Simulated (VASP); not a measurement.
# AlSn (P1) in VASP: convergence with ENCUT

Aim: find how far ENCUT must go before the results for AlSn settle, at PBEsol. This setting moves, with any that are tied to it; all else stays.

All numbers are computed with VASP 6.6.1; they aren't measurements. Logs are shortened: lines on timing, memory, paths and dates and some standing lists are left out, and cuts for length are marked.

## Step 1: The cell of the first run

The typed cell holds 2 atoms: a = 4.198 Å, b = 4.198 Å, c = 3.307 Å, α = 90.00°, β = 90.00°, γ = 120.00°.

The cell comes from a database or a generator and needn't be the stable form of this composition.

The cell isn't the ideal one: atoms moved at random, drawn with an rms of 0.02 Å.

## Step 2: With ENCUT 200 eV

File INCAR:

```
SYSTEM = AlSn
PREC = Accurate
ENCUT = 200
EDIFF = 1E-7
ISMEAR = 1
SIGMA = 0.1
LREAL = .FALSE.
LASPH = .TRUE.
NELM = 80
ALGO = Normal
ISIF = 2
LWAVE = .FALSE.
LCHARG = .FALSE.
GGA = PS
NBANDS = 10
```

File KPOINTS:

```
Automatic mesh
0
G
  5 5 6
  0 0 0
```

File POSCAR:

```
AlSn
1.0
    4.1981056157      0.0000000000      0.0000000000
   -2.0990528078      3.6356661109      0.0000000000
    0.0000000000      0.0000000000      3.3068470000
Sn Al
1 1
Direct
    0.3335650000      0.6684680000      0.4979480000
   -0.0086720000     -0.0000140000      0.0011110000
```

Potentials or basis: VASP PAW PBE potentials, release 64 (Sn, Al).

Started as:

```bash
$ cat potpaw_PBE.64/Sn/POTCAR potpaw_PBE.64/Al/POTCAR > POTCAR
$ mpirun -np 1 vasp_std > vasp.out
```

OUTCAR:

```text
SYSTEM = AlSn
   PREC = Accurate
   ENCUT = 200
   EDIFF = 1E-7
   ISMEAR = 1
   LREAL = .FALSE.
   LASPH = .TRUE.
   NELM = 80
   ISIF = 2
   GGA = PS

 Found     76 irreducible k-points:

 Following reciprocal coordinates:
            Coordinates               Weight
  0.000000  0.000000  0.000000      1.000000
  0.200000  0.000000  0.000000      2.000000
  0.000000  0.200000  0.000000      2.000000
 -0.200000  0.200000  0.000000      2.000000
  0.400000  0.000000  0.000000      2.000000
  0.000000  0.400000  0.000000      2.000000
   k-points           NKPTS =     76   k-points in BZ     NKDIM =     76   number of bands    NBANDS=     10
   number of dos      NEDOS =    301   number of ions     NIONS =      2
   total plane-waves  NPLWV =   6400
   dimension x,y,z NGX =    20 NGY =   20 NGZ =   16
   dimension x,y,z NGXF=    40 NGYF=   40 NGZF=   32
   ions per type =               1   1
   NGX,Y,Z   is equivalent  to a cutoff of   7.92,  7.92,  8.04 a.u.
   NGXF,Y,Z  is equivalent  to a cutoff of  15.84, 15.84, 16.09 a.u.
 SYSTEM =  AlSn
   PREC   = accura    normal or accurate (medium, high low for compatibility)
   ISTART =      0    job   : 0-new  1-cont  2-samecut
   ICHARG =      2    charge: 1-file 2-atom 10-const
   ISPIN  =      1    spin polarized calculation?
   LNONCOLLINEAR =      F non collinear calculations
   LSORBIT =      F    spin-orbit coupling
   LASPH  =      T    aspherical Exc in radial PAW
   ENCUT  =  200.0 eV  14.70 Ry    3.83 a.u.   4.84  4.84  3.81*2*pi/ulx,y,z
   NELM   =     80;   NELMIN=  2; NELMDL= -5     # of ELM steps
   EDIFF  = 0.1E-06   stopping-criterion for ELM
   LREAL  =      F    real-space projection
   EDIFFG = 0.1E-05   stopping-criterion for IOM
   NSW    =      0    number of steps for IOM
   IBRION =     -1    ionic relax: 0-MD 1-quasi-New 2-CG
   NFREE  =      0    steps in history (QN), initial steepest desc. (CG)
   ISIF   =      2    stress and relaxation
   ISYM   =      2    0-nonsym 1-usesym 2-fastsym
   POTIM  = 0.5000    time-step for ionic-motion
   TEBEG  =    0.0;   TEEND  =   0.0 temperature during run
   PSTRESS=    0.0 pullay stress
   NELECT =       7.0000    total number of electrons
   NUPDOWN=      -1.0000    fix difference up-down
   EMIN   =  10.00;   EMAX   =-10.00  energy-range for DOS
   EFERMI =   0.00;   METHOD = LEGACY
   ISMEAR =     1;   SIGMA  =   0.10  broadening in eV -4-tet -1-fermi 0-gaus
   EFERMI_NEDOS =   21; number of points for ismear=-14 and -15
   IALGO  =     38    algorithm
   IMIX   =      4    mixing-type and parameters
     AMIX     =   0.40;   BMIX     =  1.00
     AMIX_MAG =   1.60;   BMIX_MAG =  1.00
  volume/ion in A,a.u.               =      25.24       170.30
  Fermi-wavevector in a.u.,A,eV,Ry     =   0.847404  1.601361  9.770249  0.718093
  Thomas-Fermi vector in A             =   1.962904
   LORBIT       =      0    0 simple, 1 ext, 2 COOP (PROOUT), +10 PAW based schemes
   GGA     = PS    functional components
   LHFCALC =     F    Hartree Fock is set to
   AEXX    =    0.0000 exact exchange contribution
   IVDW    =     0    specifies the selected vdW correction
   LEPSILON=     F    determine dielectric tensor
   LRPA    =     F    only Hartree local field effects (RPA)
 non-spin polarized calculation
 Methfessel and Paxton  Order N= 1 SIGMA  =   0.10
  energy-cutoff  :      200.00
  volume of cell :       50.47
 maximum number of plane-waves:       336
   NGX =  9   NGY =  9   NGZ =  7

 number of electron       7.0000001 magnetization

 Free energy of the ion-electron system (eV)
  ---------------------------------------------------
  ext. energy  EPLUGINS =         0.00000000
  ---------------------------------------------------
  free energy    TOTEN  =        -7.83673557 eV

  energy without entropy =       -7.83678579  energy(sigma->0) =       -7.83675231

 E-fermi :   4.8461     XC(G=0):  -9.5943

 val. band max:        4.8451947070   @ k =   0.0000   0.2000   0.5000
 cond. band min:       4.8695871182   @ k =  -0.2000   0.2000   0.5000
 fundamental gap:      0.0243924112
 Fermi energy:         4.8460940102

 k-point     1 :       0.0000    0.0000    0.0000
  band No.  band energies     occupation
      1      -5.5939      2.00000
      2       4.5895      2.00172
      3       4.7291      2.06992
      4       5.5737     -0.00000
      5       7.4652      0.00000
      6       7.9182      0.00000
      7       8.0868      0.00000
      8      10.0508      0.00000
      9      11.0581      0.00000
     10      16.4286      0.00000

 k-point     2 :       0.2000    0.0000    0.0000
  band No.  band energies     occupation
      1      -5.1818      2.00000
      2       1.7123      2.00000
      3       3.9363      2.00000
      4       6.3862     -0.00000
      5       7.8831      0.00000
      6       9.1489      0.00000
      7       9.5205      0.00000
      8      10.7033      0.00000
      9      13.3031      0.00000
     10      14.1824      0.00000

 k-point     3 :       0.0000    0.2000    0.0000
  band No.  band energies     occupation
      1      -5.1852      2.00000
      2       1.7631      2.00000
      3       3.8927      2.00000
      4       6.3294     -0.00000
      5       7.8771      0.00000
      6       9.1527      0.00000
      7       9.5866      0.00000
      8      10.7012      0.00000
      9      13.2877      0.00000
     10      14.2321      0.00000

 k-point     4 :      -0.2000    0.2000    0.0000
  band No.  band energies     occupation
      1      -5.1868      2.00000
      2       1.7878      2.00000
      3       3.8701      2.00000
      4       6.3062     -0.00000
      5       7.8742      0.00000
      6       9.1575      0.00000
      7       9.6117      0.00000
      8      10.7000      0.00000
      9      13.2816      0.00000
     10      14.2563      0.00000

 k-point     5 :       0.4000    0.0000    0.0000
  band No.  band energies     occupation
      1      -4.0975      2.00000
      2      -0.9658      2.00000
      3       3.1669      2.00000
      4       5.5888     -0.00000
      5       8.9809      0.00000
      6      11.5192      0.00000
      7      11.8087      0.00000
      8      12.5856      0.00000
      9      12.7877      0.00000
     10      14.0402      0.00000

 k-point     6 :       0.0000    0.4000    0.0000
  band No.  band energies     occupation
      1      -4.1207      2.00000
      2      -0.8988      2.00000
      3       3.1402      2.00000
      4       5.5315     -0.00000
      5       8.9406      0.00000
      6      11.5189      0.00000
      7      11.9010      0.00000
      8      12.6186      0.00000
      9      12.7757      0.00000
     10      14.0947      0.00000

 [... further k-points ...]

------------------------ aborting loop because EDIFF is reached ----------------------------------------

  FORCE on cell =-STRESS in cart. coord.  units (eV):
  Direction    XX          YY          ZZ          XY          YZ          ZX
  --------------------------------------------------------------------------------------
  -------------------------------------------------------------------------------------
  Total       -0.4805374     -0.5518086     -0.6009093      0.1308010     -0.0008349     -0.0035439
  in kB      -15.2540917    -17.5165089    -19.0751552      4.1521217     -0.0265030     -0.1124957
  external PRESSURE =     -17.2819186 kB  Pullay stress =       0.0000000 kB

 VOLUME and BASIS-vectors are now :
 -----------------------------------------------------------------------------
  energy-cutoff  :      200.00
  volume of cell :       50.47
      direct lattice vectors                 reciprocal lattice vectors
     4.198105616  0.000000000  0.000000000     0.238202678  0.137526380  0.000000000
    -2.099052808  3.635666111  0.000000000     0.000000000  0.275052760  0.000000000
     0.000000000  0.000000000  3.306847000     0.000000000  0.000000000  0.302402863

 POSITION                                       TOTAL-FORCE (eV/Angst)
 -----------------------------------------------------------------------------------
     -0.00281      2.43033      1.64664        -0.113713     -0.037227      0.012027
      2.06268      3.63562      0.00367         0.113713      0.037227     -0.012027
 -----------------------------------------------------------------------------------
    total drift:                               -0.000010      0.000036     -0.000017

  FREE ENERGIE OF THE ION-ELECTRON SYSTEM (eV)
  ---------------------------------------------------
  free  energy   TOTEN  =        -7.8367355707 eV

  energy  without entropy=       -7.8367857903  energy(sigma->0) =       -7.83675231
```

OSZICAR:

```text
N       E                     dE             d eps       ncg     rms          rms(c)
DAV:   1     0.880874368968E+00    0.88087E+00   -0.13243E+03  1540   0.205E+02
DAV:   2    -0.771045191880E+01   -0.85913E+01   -0.83534E+01  2030   0.442E+01
DAV:   3    -0.790414362743E+01   -0.19369E+00   -0.19136E+00  1868   0.654E+00
DAV:   4    -0.790497938023E+01   -0.83575E-03   -0.83530E-03  1824   0.512E-01
DAV:   5    -0.790498422564E+01   -0.48454E-05   -0.48450E-05  1796   0.354E-02    0.259E+00
DAV:   6    -0.786143502071E+01    0.43549E-01   -0.13030E-02  1716   0.499E-01    0.150E+00
DAV:   7    -0.783683530726E+01    0.24600E-01   -0.21871E-02  1726   0.713E-01    0.139E-01
DAV:   8    -0.783671035153E+01    0.12496E-03   -0.12287E-03  1696   0.164E-01    0.334E-02
DAV:   9    -0.783673338934E+01   -0.23038E-04   -0.43934E-05  1838   0.356E-02    0.265E-02
DAV:  10    -0.783673561877E+01   -0.22294E-05   -0.36822E-06  1808   0.935E-03    0.716E-03
DAV:  11    -0.783673557072E+01    0.48052E-07   -0.48519E-07  1716   0.317E-03
   1 F= -.78367356E+01 E0= -.78367523E+01  d E =0.502196E-04
```

It took 3.7 s on 1 thread of Intel Xeon 6975P-C (Granite Rapids), shared host; peak memory 0.12 GiB.

Results:

```yaml
Free_energy: -7.8367 eV
Largest_force: 0.120 eV/Å
Band_gap_on_the_k_mesh: none (metal or under the smearing width)
```

## Step 3: With ENCUT 250 eV

Edit INCAR of step 2 so:

```diff
@@ -2,3 +2,3 @@
 PREC = Accurate
-ENCUT = 200
+ENCUT = 250
 EDIFF = 1E-7
```

KPOINTS is that of step 2.

POSCAR is that of step 2.

Potentials or basis: VASP PAW PBE potentials, release 64 (Sn, Al).

Started as:

```bash
$ cat potpaw_PBE.64/Sn/POTCAR potpaw_PBE.64/Al/POTCAR > POTCAR
$ mpirun -np 1 vasp_std > vasp.out
```

Wall time 4.2 s (1 thread of Intel Xeon 6975P-C (Granite Rapids), shared host); peak memory 0.14 GiB.

Results:

```
Free energy            : -7.8413 eV
Largest force          : 0.120 eV/Å
Band gap on the k mesh : none (metal or under the smearing width)
```

## Step 4: With ENCUT 300 eV

Edit INCAR of step 3 so:

```diff
@@ -2,3 +2,3 @@
 PREC = Accurate
-ENCUT = 250
+ENCUT = 300
 EDIFF = 1E-7
```

KPOINTS is that of step 3.

POSCAR is that of step 3.

Started as:

```bash
$ cat potpaw_PBE.64/Sn/POTCAR potpaw_PBE.64/Al/POTCAR > POTCAR
$ mpirun -np 1 vasp_std > vasp.out
```

It took 4.7 s on 1 thread of Intel Xeon 6975P-C (Granite Rapids), shared host; peak memory 0.14 GiB.

Results:

```
Free energy            : -7.8438 eV
Pressure               : -1.8 GPa
Largest force          : 0.120 eV/Å
Band gap on the k mesh : none (metal or under the smearing width)
```

## Step 5: With ENCUT 350 eV

Edit INCAR of step 4 so:

```diff
@@ -2,3 +2,3 @@
 PREC = Accurate
-ENCUT = 300
+ENCUT = 350
 EDIFF = 1E-7
```

KPOINTS is that of step 4.

POSCAR is that of step 4.

Started as:

```bash
$ cat potpaw_PBE.64/Sn/POTCAR potpaw_PBE.64/Al/POTCAR > POTCAR
$ mpirun -np 1 vasp_std > vasp.out
```

Wall time 7.3 s (1 thread of Intel Xeon 6975P-C (Granite Rapids), shared host); peak memory 0.15 GiB.

What came out:

- Free energy: -7.8454 eV
- Pressure: -1.8 GPa
- Largest force: 0.120 eV/Å
- Band gap on the k mesh: none (metal or under the smearing width)

## Step 6: With ENCUT 400 eV

Edit INCAR of step 5 so:

```diff
@@ -2,3 +2,3 @@
 PREC = Accurate
-ENCUT = 350
+ENCUT = 400
 EDIFF = 1E-7
```

KPOINTS is that of step 5.

POSCAR is that of step 5.

Potentials or basis: VASP PAW PBE potentials, release 64 (Sn, Al).

Started as:

```bash
$ cat potpaw_PBE.64/Sn/POTCAR potpaw_PBE.64/Al/POTCAR > POTCAR
$ mpirun -np 1 vasp_std > vasp.out
```

It took 8.3 s on 1 thread of Intel Xeon 6975P-C (Granite Rapids), shared host; peak memory 0.17 GiB.

Results:

| Quantity | Value |
| --- | --- |
| Free energy | -7.8461 eV |
| Pressure | -1.8 GPa |
| Largest force | 0.119 eV/Å |
| Band gap on the k mesh | none (metal or under the smearing width) |

## Step 7: With ENCUT 450 eV

Edit INCAR of step 6 so:

```diff
@@ -2,3 +2,3 @@
 PREC = Accurate
-ENCUT = 400
+ENCUT = 450
 EDIFF = 1E-7
```

KPOINTS is that of step 6.

POSCAR is that of step 6.

Started as:

```bash
$ cat potpaw_PBE.64/Sn/POTCAR potpaw_PBE.64/Al/POTCAR > POTCAR
$ mpirun -np 1 vasp_std > vasp.out
```

Wall time 11 s (1 thread of Intel Xeon 6975P-C (Granite Rapids), shared host); peak memory 0.18 GiB.

Results:

```yaml
Free_energy: -7.8463 eV
Pressure: -1.8 GPa
Largest_force: 0.119 eV/Å
Band_gap_on_the_k_mesh: none (metal or under the smearing width)
```

## Step 8: With ENCUT 500 eV

Edit INCAR of step 7 so:

```diff
@@ -2,3 +2,3 @@
 PREC = Accurate
-ENCUT = 450
+ENCUT = 500
 EDIFF = 1E-7
```

KPOINTS is that of step 7.

POSCAR is that of step 7.

Started as:

```bash
$ cat potpaw_PBE.64/Sn/POTCAR potpaw_PBE.64/Al/POTCAR > POTCAR
$ mpirun -np 1 vasp_std > vasp.out
```

It took 8.9 s on 1 thread of Intel Xeon 6975P-C (Granite Rapids), shared host; peak memory 0.19 GiB.

What came out:

| Quantity | Value |
| --- | --- |
| Free energy | -7.8464 eV |
| Pressure | -1.8 GPa |
| Largest force | 0.119 eV/Å |
| Band gap on the k mesh | none (metal or under the smearing width) |

## Step 9: With ENCUT 600 eV

Edit INCAR of step 8 so:

```diff
@@ -2,3 +2,3 @@
 PREC = Accurate
-ENCUT = 500
+ENCUT = 600
 EDIFF = 1E-7
```

KPOINTS is that of step 8.

POSCAR is that of step 8.

Potentials or basis: VASP PAW PBE potentials, release 64 (Sn, Al).

Started as:

```bash
$ cat potpaw_PBE.64/Sn/POTCAR potpaw_PBE.64/Al/POTCAR > POTCAR
$ mpirun -np 1 vasp_std > vasp.out
```

Run time: 15 s. Hardware: 1 thread of Intel Xeon 6975P-C (Granite Rapids), shared host; peak memory 0.22 GiB.

What came out:

```yaml
Free_energy: -7.8464 eV
Pressure: -1.8 GPa
Largest_force: 0.120 eV/Å
Band_gap_on_the_k_mesh: none (metal or under the smearing width)
```

## Step 10: With ENCUT 800 eV

Edit INCAR of step 9 so:

```diff
@@ -2,3 +2,3 @@
 PREC = Accurate
-ENCUT = 600
+ENCUT = 800
 EDIFF = 1E-7
```

KPOINTS is that of step 9.

POSCAR is that of step 9.

Started as:

```bash
$ cat potpaw_PBE.64/Sn/POTCAR potpaw_PBE.64/Al/POTCAR > POTCAR
$ mpirun -np 1 vasp_std > vasp.out
```

Run time: 23 s. Hardware: 1 thread of Intel Xeon 6975P-C (Granite Rapids), shared host; peak memory 0.27 GiB.

The run converged. Its results:

| Quantity | Value |
| --- | --- |
| Free energy | -7.8465 eV |
| Pressure | -1.7 GPa |
| Largest force | 0.120 eV/Å |
| Band gap on the k mesh | none (metal or under the smearing width) |

## Step 11: Summary

```tsv
ENCUT	energy less the tightest run, at zero smearing (meV/atom)	SCF cycles	CPU time (s)	peak memory (GiB)
200 eV	4.90	11	3.3	0.12
250 eV	2.64	11	3.7	0.14
300 eV	1.38	11	4.2	0.14
350 eV	0.57	11	6.8	0.15
400 eV	0.20	11	7.8	0.17
450 eV	0.11	11	11	0.18
500 eV	0.09	11	8.4	0.19
600 eV	0.04	11	15	0.22
800 eV	0.00	11	22	0.27
```

Against the tightest run, the energy stays within 1 meV/atom from 350 eV on. The tightest run that finished is the yardstick and may itself not be fully converged.

Caveats: the PAW data sets were made with another functional, which shifts forces and pressure a little.
